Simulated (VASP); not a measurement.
# InAg3 (Pm-3m) in VASP: notebook

Aim: see how the results for InAg3 move with the level of theory and the settings. Levels: LDA, BLYP, PBEsol. Tasks: single point.

Everything below comes from runs of VASP 6.6.1. Logs are shortened: lines on timing, memory, paths and dates and some standing lists are left out, and cuts for length are marked.

### Step 1. The cell of the first run

It takes space group Pm-3m (No. 221, cubic). The conventional cell has a = 4.144 Å, b = 4.144 Å, c = 4.144 Å, α = 90.00°, β = 90.00°, γ = 90.00°. In (site symmetry m-3m) has 12 Ag at 2.93 Å within 3.9 Å. Ag (site symmetry 4/mmm) has 4 In at 2.93 Å and 8 Ag at 2.93 Å within 3.9 Å.

### Step 2. Single point, LDA

Input file INCAR:

```
PREC = Accurate ; ENCUT = 520
EDIFF = 1E-6 ; ISMEAR = 1
SIGMA = 0.15 ; LREAL = False
LASPH = True ; NELM = 80
ALGO = Normal ; ISIF = 2
LWAVE = False ; LCHARG = False
GGA = CA ; NBANDS = 31
```

Input file KPOINTS:

```
Automatic mesh
0
Gamma
  5 5 5
```

Input file POSCAR:

```
InAg3
1.0
    4.1440000000      0.0000000000      0.0000000000
    0.0000000000      4.1440000000      0.0000000000
    0.0000000000      0.0000000000      4.1440000000
In Ag
1 3
Direct
    0.0000000000      0.0000000000      0.0000000000
    0.0000000000      0.5000000000      0.5000000000
    0.5000000000      0.0000000000      0.5000000000
    0.5000000000      0.5000000000      0.0000000000
```

Potentials or basis: VASP PAW LDA potentials, release 64 (In_d, Ag).

Launch:

```
cat potpaw_LDA.64/In_d/POTCAR potpaw_LDA.64/Ag/POTCAR > POTCAR
mpirun -np 1 vasp_std > vasp.out
```

OUTCAR:

```text
PREC = Accurate
   ENCUT = 520
   EDIFF = 1E-6
   ISMEAR = 1
   LREAL = False
   LASPH = True
   NELM = 80
   ISIF = 2
   GGA = CA

 ion  position               nearest neighbor table
   1  0.000  0.000  0.000-   2 2.93   3 2.93   4 2.93   2 2.93   3 2.93   2 2.93   4 2.93   2 2.93
                             3 2.93   4 2.93   3 2.93   4 2.93
   2  0.000  0.500  0.500-   1 2.93   3 2.93   4 2.93   1 2.93   4 2.93   1 2.93   3 2.93   1 2.93
                             3 2.93   4 2.93   4 2.93   3 2.93
   3  0.500  0.000  0.500-   1 2.93   2 2.93   4 2.93   1 2.93   4 2.93   2 2.93   4 2.93   4 2.93
                             1 2.93   2 2.93   1 2.93   2 2.93
   4  0.500  0.500  0.000-   1 2.93   2 2.93   3 2.93   2 2.93   3 2.93   1 2.93   3 2.93   3 2.93
                             1 2.93   2 2.93   2 2.93   1 2.93

  LATTYP: Found a simple cubic cell.
 ALAT       =     4.1440000000

  Lattice vectors:

 A1 = (   4.1440000000,   0.0000000000,   0.0000000000)
 A2 = (   0.0000000000,   4.1440000000,   0.0000000000)
 A3 = (   0.0000000000,   0.0000000000,   4.1440000000)

Analysis of symmetry for initial positions (statically):
=====================================================================
 Subroutine PRICEL returns:
 Original cell was already a primitive cell.

 Routine SETGRP: Setting up the symmetry group for a
 simple cubic supercell.

 Subroutine GETGRP returns: Found 48 space group operations
 (whereof 48 operations were pure point group operations)
 out of a pool of 48 trial point group operations.

The static configuration has the point symmetry O_h .

Analysis of symmetry for dynamics (positions and initial velocities):
=====================================================================
 Subroutine PRICEL returns:
 Original cell was already a primitive cell.

 Routine SETGRP: Setting up the symmetry group for a
 simple cubic supercell.

 Subroutine GETGRP returns: Found 48 space group operations
 (whereof 48 operations were pure point group operations)
 out of a pool of 48 trial point group operations.

The dynamic configuration has the point symmetry O_h .

 Subroutine INISYM returns: Found 48 space group operations
 (whereof 48 operations are pure point group operations),
 and found     1 'primitive' translations

----------------------------------------------------------------------------------------

                                     Primitive cell

  volume of cell :      71.1638

  direct lattice vectors                    reciprocal lattice vectors
     4.144000000  0.000000000  0.000000000     0.241312741  0.000000000  0.000000000
     0.000000000  4.144000000  0.000000000     0.000000000  0.241312741  0.000000000
     0.000000000  0.000000000  4.144000000     0.000000000  0.000000000  0.241312741

  length of vectors
     4.144000000  4.144000000  4.144000000     0.241312741  0.241312741  0.241312741

  position of ions in fractional coordinates (direct lattice)
     0.000000000  0.000000000  0.000000000
     0.000000000  0.500000000  0.500000000
     0.500000000  0.000000000  0.500000000
     0.500000000  0.500000000  0.000000000

  ion indices of the primitive-cell ions
   primitive index   ion index
                 1           1
                 2           2
                 3           3
                 4           4

----------------------------------------------------------------------------------------

 KPOINTS: Automatic mesh

Automatic generation of k-mesh.
 Grid dimensions read from file:
 generate k-points for:    5    5    5

 Generating k-lattice:

  Cartesian coordinates                     Fractional coordinates (reciprocal lattice)
     0.048262548  0.000000000  0.000000000     0.200000000  0.000000000  0.000000000
     0.000000000  0.048262548  0.000000000     0.000000000  0.200000000  0.000000000
     0.000000000  0.000000000  0.048262548     0.000000000  0.000000000  0.200000000

  Length of vectors
     0.048262548  0.048262548  0.048262548

  Shift w.r.t. Gamma in fractional coordinates (k-lattice)
     0.000000000  0.000000000  0.000000000

 Subroutine IBZKPT returns following result:
 ===========================================

 Found     10 irreducible k-points:

 Following reciprocal coordinates:
            Coordinates               Weight
  0.000000  0.000000  0.000000      1.000000
  0.200000  0.000000  0.000000      6.000000
  0.400000  0.000000  0.000000      6.000000
  0.200000  0.200000  0.000000     12.000000
  0.400000  0.200000  0.000000     24.000000
  0.400000  0.400000  0.000000     12.000000
  0.200000  0.200000  0.200000      8.000000
  0.400000  0.200000  0.200000     24.000000
  0.400000  0.400000  0.200000     24.000000
  0.400000  0.400000  0.400000      8.000000
   k-points           NKPTS =     10   k-points in BZ     NKDIM =     10   number of bands    NBANDS=     31
   number of dos      NEDOS =    301   number of ions     NIONS =      4
   total plane-waves  NPLWV =  32768
   dimension x,y,z NGX =    32 NGY =   32 NGZ =   32
   dimension x,y,z NGXF=    64 NGYF=   64 NGZF=   64
   ions per type =               1   3
   NGX,Y,Z   is equivalent  to a cutoff of  12.84, 12.84, 12.84 a.u.
   NGXF,Y,Z  is equivalent  to a cutoff of  25.68, 25.68, 25.68 a.u.
 SYSTEM =  unknown system
   PREC   = accura    normal or accurate (medium, high low for compatibility)
   ISTART =      0    job   : 0-new  1-cont  2-samecut
   ICHARG =      2    charge: 1-file 2-atom 10-const
   ISPIN  =      1    spin polarized calculation?
   LNONCOLLINEAR =      F non collinear calculations
   LSORBIT =      F    spin-orbit coupling
   LASPH  =      T    aspherical Exc in radial PAW
   ENCUT  =  520.0 eV  38.22 Ry    6.18 a.u.   7.71  7.71  7.71*2*pi/ulx,y,z
   NELM   =     80;   NELMIN=  2; NELMDL= -5     # of ELM steps
   EDIFF  = 0.1E-05   stopping-criterion for ELM
   LREAL  =      F    real-space projection
   EDIFFG = 0.1E-04   stopping-criterion for IOM
   NSW    =      0    number of steps for IOM
   IBRION =     -1    ionic relax: 0-MD 1-quasi-New 2-CG
   NFREE  =      0    steps in history (QN), initial steepest desc. (CG)
   ISIF   =      2    stress and relaxation
   ISYM   =      2    0-nonsym 1-usesym 2-fastsym
   POTIM  = 0.5000    time-step for ionic-motion
   TEBEG  =    0.0;   TEEND  =   0.0 temperature during run
   PSTRESS=    0.0 pullay stress
   NELECT =      46.0000    total number of electrons
   NUPDOWN=      -1.0000    fix difference up-down
   EMIN   =  10.00;   EMAX   =-10.00  energy-range for DOS
   EFERMI =   0.00;   METHOD = LEGACY
   ISMEAR =     1;   SIGMA  =   0.15  broadening in eV -4-tet -1-fermi 0-gaus
   EFERMI_NEDOS =   21; number of points for ismear=-14 and -15
   IALGO  =     38    algorithm
   IMIX   =      4    mixing-type and parameters
     AMIX     =   0.40;   BMIX     =  1.00
     AMIX_MAG =   1.60;   BMIX_MAG =  1.00
  volume/ion in A,a.u.               =      17.79       120.06
  Fermi-wavevector in a.u.,A,eV,Ry     =   1.415493  2.674894 27.260907  2.003620
  Thomas-Fermi vector in A             =   2.536926
   LORBIT       =      0    0 simple, 1 ext, 2 COOP (PROOUT), +10 PAW based schemes
   GGA     = CA    functional components
   LHFCALC =     F    Hartree Fock is set to
   AEXX    =    0.0000 exact exchange contribution
   IVDW    =     0    specifies the selected vdW correction
   LEPSILON=     F    determine dielectric tensor
   LRPA    =     F    only Hartree local field effects (RPA)
 non-spin polarized calculation
 Methfessel and Paxton  Order N= 1 SIGMA  =   0.15
  energy-cutoff  :      520.00
  volume of cell :       71.16
 maximum number of plane-waves:      1935
 NGX is ok and might be reduce to    32
   NGX = 15   NGY = 15   NGZ = 15

 number of electron      46.0000002 magnetization

 Free energy of the ion-electron system (eV)
  ---------------------------------------------------
  ext. energy  EPLUGINS =         0.00000000
  ---------------------------------------------------
  free energy    TOTEN  =       -14.72268278 eV

  energy without entropy =      -14.71827100  energy(sigma->0) =      -14.72121219

 E-fermi :   9.1748     XC(G=0): -12.3947

 val. band max:        8.9011588365   @ k =   0.4000   0.4000   0.2000
 cond. band min:       9.2156266100   @ k =   0.4000   0.2000   0.0000
 fundamental gap:      0.3144677735
 Fermi energy:         9.1747760754

 k-point     1 :       0.0000    0.0000    0.0000
  band No.  band energies     occupation
      1      -5.6847      2.00000
      2      -5.6847      2.00000
      3      -5.6479      2.00000
      4      -5.6479      2.00000
      5      -5.6479      2.00000
      6      -0.3903      2.00000
[... 23 lines left out ...]
     30      17.1759      0.00000
     31      18.3322      0.00000

 k-point     2 :       0.2000    0.0000    0.0000
  band No.  band energies     occupation
      1      -5.6756      2.00000
      2      -5.6556      2.00000
      3      -5.6453      2.00000
      4      -5.6409      2.00000
      5      -5.6409      2.00000
      6      -0.0133      2.00000
[... 23 lines left out ...]
     30      16.6602      0.00000
     31      17.0732      0.00000

 k-point     3 :       0.4000    0.0000    0.0000
  band No.  band energies     occupation
      1      -5.6609      2.00000
      2      -5.6412      2.00000
      3      -5.6294      2.00000
      4      -5.6294      2.00000
      5      -5.6084      2.00000
      6       0.9966      2.00000
[... 23 lines left out ...]
     30      15.5186      0.00000
     31      20.1938      0.00000

 k-point     4 :       0.2000    0.2000    0.0000
  band No.  band energies     occupation
      1      -5.6629      2.00000
      2      -5.6403      2.00000
      3      -5.6385      2.00000
      4      -5.6378      2.00000
      5      -5.6373      2.00000
      6       0.3436      2.00000
[... 159 lines left out ...]
     30      17.7477      0.00000
     31      18.9059      0.00000

 k-point     9 :       0.4000    0.4000    0.2000
  band No.  band energies     occupation
      1      -5.6697      2.00000
      2      -5.6460      2.00000
      3      -5.6450      2.00000
      4      -5.6071      2.00000
      5      -5.5663      2.00000
      6       1.6182      2.00000
[... 23 lines left out ...]
     30      19.8838      0.00000
     31      19.9878      0.00000

 k-point    10 :       0.4000    0.4000    0.4000
  band No.  band energies     occupation
      1      -5.6727      2.00000
      2      -5.6727      2.00000
      3      -5.6715      2.00000
      4      -5.5724      2.00000
      5      -5.5724      2.00000
      6       1.3588      2.00000
[... 23 lines left out ...]
     30      21.6045      0.00000
     31      21.6699      0.00000

------------------------ aborting loop because EDIFF is reached ----------------------------------------

  FORCE on cell =-STRESS in cart. coord.  units (eV):
  Direction    XX          YY          ZZ          XY          YZ          ZX
  --------------------------------------------------------------------------------------
  -------------------------------------------------------------------------------------
  Total       -2.0022146     -2.0022146     -2.0022146      0.0000000      0.0000000      0.0000000
  in kB      -45.0777235    -45.0777235    -45.0777235      0.0000000      0.0000000      0.0000000
  external PRESSURE =     -45.0777235 kB  Pullay stress =       0.0000000 kB

 VOLUME and BASIS-vectors are now :
 -----------------------------------------------------------------------------
  energy-cutoff  :      520.00
  volume of cell :       71.16
      direct lattice vectors                 reciprocal lattice vectors
     4.144000000  0.000000000  0.000000000     0.241312741  0.000000000  0.000000000
     0.000000000  4.144000000  0.000000000     0.000000000  0.241312741  0.000000000
     0.000000000  0.000000000  4.144000000     0.000000000  0.000000000  0.241312741

 POSITION                                       TOTAL-FORCE (eV/Angst)
 -----------------------------------------------------------------------------------
      0.00000      0.00000      0.00000         0.000000      0.000000      0.000000
      0.00000      2.07200      2.07200         0.000000      0.000000      0.000000
      2.07200      0.00000      2.07200         0.000000      0.000000      0.000000
      2.07200      2.07200      0.00000         0.000000      0.000000      0.000000
 -----------------------------------------------------------------------------------
    total drift:                                0.000000     -0.000000     -0.000000

  FREE ENERGIE OF THE ION-ELECTRON SYSTEM (eV)
  ---------------------------------------------------
  free  energy   TOTEN  =       -14.7226827813 eV

  energy  without entropy=      -14.7182709998  energy(sigma->0) =      -14.72121219
```

Wall time 11 s (1 thread of Intel Xeon 6975P-C, shared host); peak memory 0.16 GiB.

What came out:

```yaml
Free_energy: -14.7227 eV
Pressure: -4.5 GPa
Band_gap_on_the_k_mesh: zero (band 23 reaches 11.60 eV, above the bottom of band 24 at 7.86 eV)
```

Caveat: spin-orbit coupling is left out, which moves the levels of the heavy elements.

### Step 3. Single point, BLYP

Input file INCAR:

```
PREC     = Accurate       # precision mode
ENCUT    = 520            # plane-wave cutoff, eV
EDIFF    = 1E-6           # SCF threshold, eV
ISMEAR   = 1              # smearing method
SIGMA    = 0.15           # smearing width, eV
LREAL    = False          # projectors in reciprocal space
LASPH    = True           # aspherical terms in the spheres
NELM     = 100            # most SCF steps
ALGO     = Normal         # electronic algorithm
ISIF     = 2              # what is computed and relaxed
LWAVE    = False          # write WAVECAR
LCHARG   = False          # write CHGCAR
GGA      = B5             # functional
ALDAX    = 1.0          
AGGAX    = 1.0          
AGGAC    = 1.0          
ALDAC    = 0.0          
NBANDS   = 31             # bands
```

KPOINTS is that of step 2.

POSCAR is that of step 2.

Potentials or basis: VASP PAW PBE potentials, release 64 (In_d, Ag).

Launch:

```
cat potpaw_PBE.64/In_d/POTCAR potpaw_PBE.64/Ag/POTCAR > POTCAR
mpirun -np 1 vasp_std > vasp.out
```

It took 34 s on 1 thread of Intel Xeon 6975P-C, shared host; peak memory 0.18 GiB.

It converged, with:

- Free energy: -7.5946 eV
- Pressure: 13.4 GPa
- Band gap on the k mesh: zero (band 23 reaches 12.47 eV, above the bottom of band 24 at 8.77 eV)

Levels at points of the mesh, in eV from the Fermi level:
```
           k point  band 20  band 21  band 22  band 23  band 24  band 25  band 26  band 27
(0.00, 0.00, 0.00)    -3.51    -3.51    -0.27    -0.27    -0.27     2.81     4.70     4.70
```

Caveat: the PAW data sets were made with another functional, which shifts forces and pressure a little; spin-orbit coupling is left out, which moves the levels of the heavy elements.

### Step 4. Single point, PBEsol

Input file INCAR:

```
  ALGO = Normal
  EDIFF = 1E-6
  ENCUT = 520
  GGA = PS
  ISIF = 2
  ISMEAR = 1
  LASPH = True
  LCHARG = False
  LREAL = False
  LWAVE = False
  NBANDS = 31
  NELM = 60
  PREC = Accurate
  SIGMA = 0.15
```

Input file KPOINTS:

```
k-points
0
Gamma
  5 5 5
```

POSCAR is that of step 3.

Launch:

```
cat potpaw_PBE.64/In_d/POTCAR potpaw_PBE.64/Ag/POTCAR > POTCAR
mpirun -np 1 vasp_std > vasp.out
```

Run time: 12 s. Hardware: 1 thread of Intel Xeon 6975P-C, shared host; peak memory 0.18 GiB.

The run converged. Its results:

| Item | Value |
| --- | --- |
| Free energy | -13.0851 eV |
| Pressure | -0.6 GPa |
| Band gap on the k mesh | zero (band 23 reaches 11.68 eV, above the bottom of band 24 at 7.95 eV) |

Levels at points of the mesh, in eV from the Fermi level:
```
           k point  band 21  band 22  band 23  band 24  band 25  band 26
(0.00, 0.00, 0.00)    -3.36    -0.37    -0.37    -0.37     2.96     4.67
```

Caveat: the PAW data sets were made with another functional, which shifts forces and pressure a little; spin-orbit coupling is left out, which moves the levels of the heavy elements.

### Step 5. Overview

| level | potentials or basis | gap on the mesh (eV) | pressure (GPa) |
| --- | --- | --- | --- |
| LDA | VASP PAW LDA potentials, release 64 (In_d, Ag) | none | -4.5 |
| BLYP | VASP PAW PBE potentials, release 64 (In_d, Ag) | none | 13.4 |
| PBEsol | VASP PAW PBE potentials, release 64 (In_d, Ag) | none | -0.6 |

Alike in all rows: task single point; no spin polarisation; cell as given; k mesh 5 × 5 × 5; cutoff (eV) 520; smearing methfessel-paxton 0.15 eV.

Caveats: spin-orbit coupling is left out, which moves the levels of the heavy elements; the PAW data sets were made with another functional, which shifts forces and pressure a little (some runs).

Absolute energies hang on the potentials; compare differences alone.
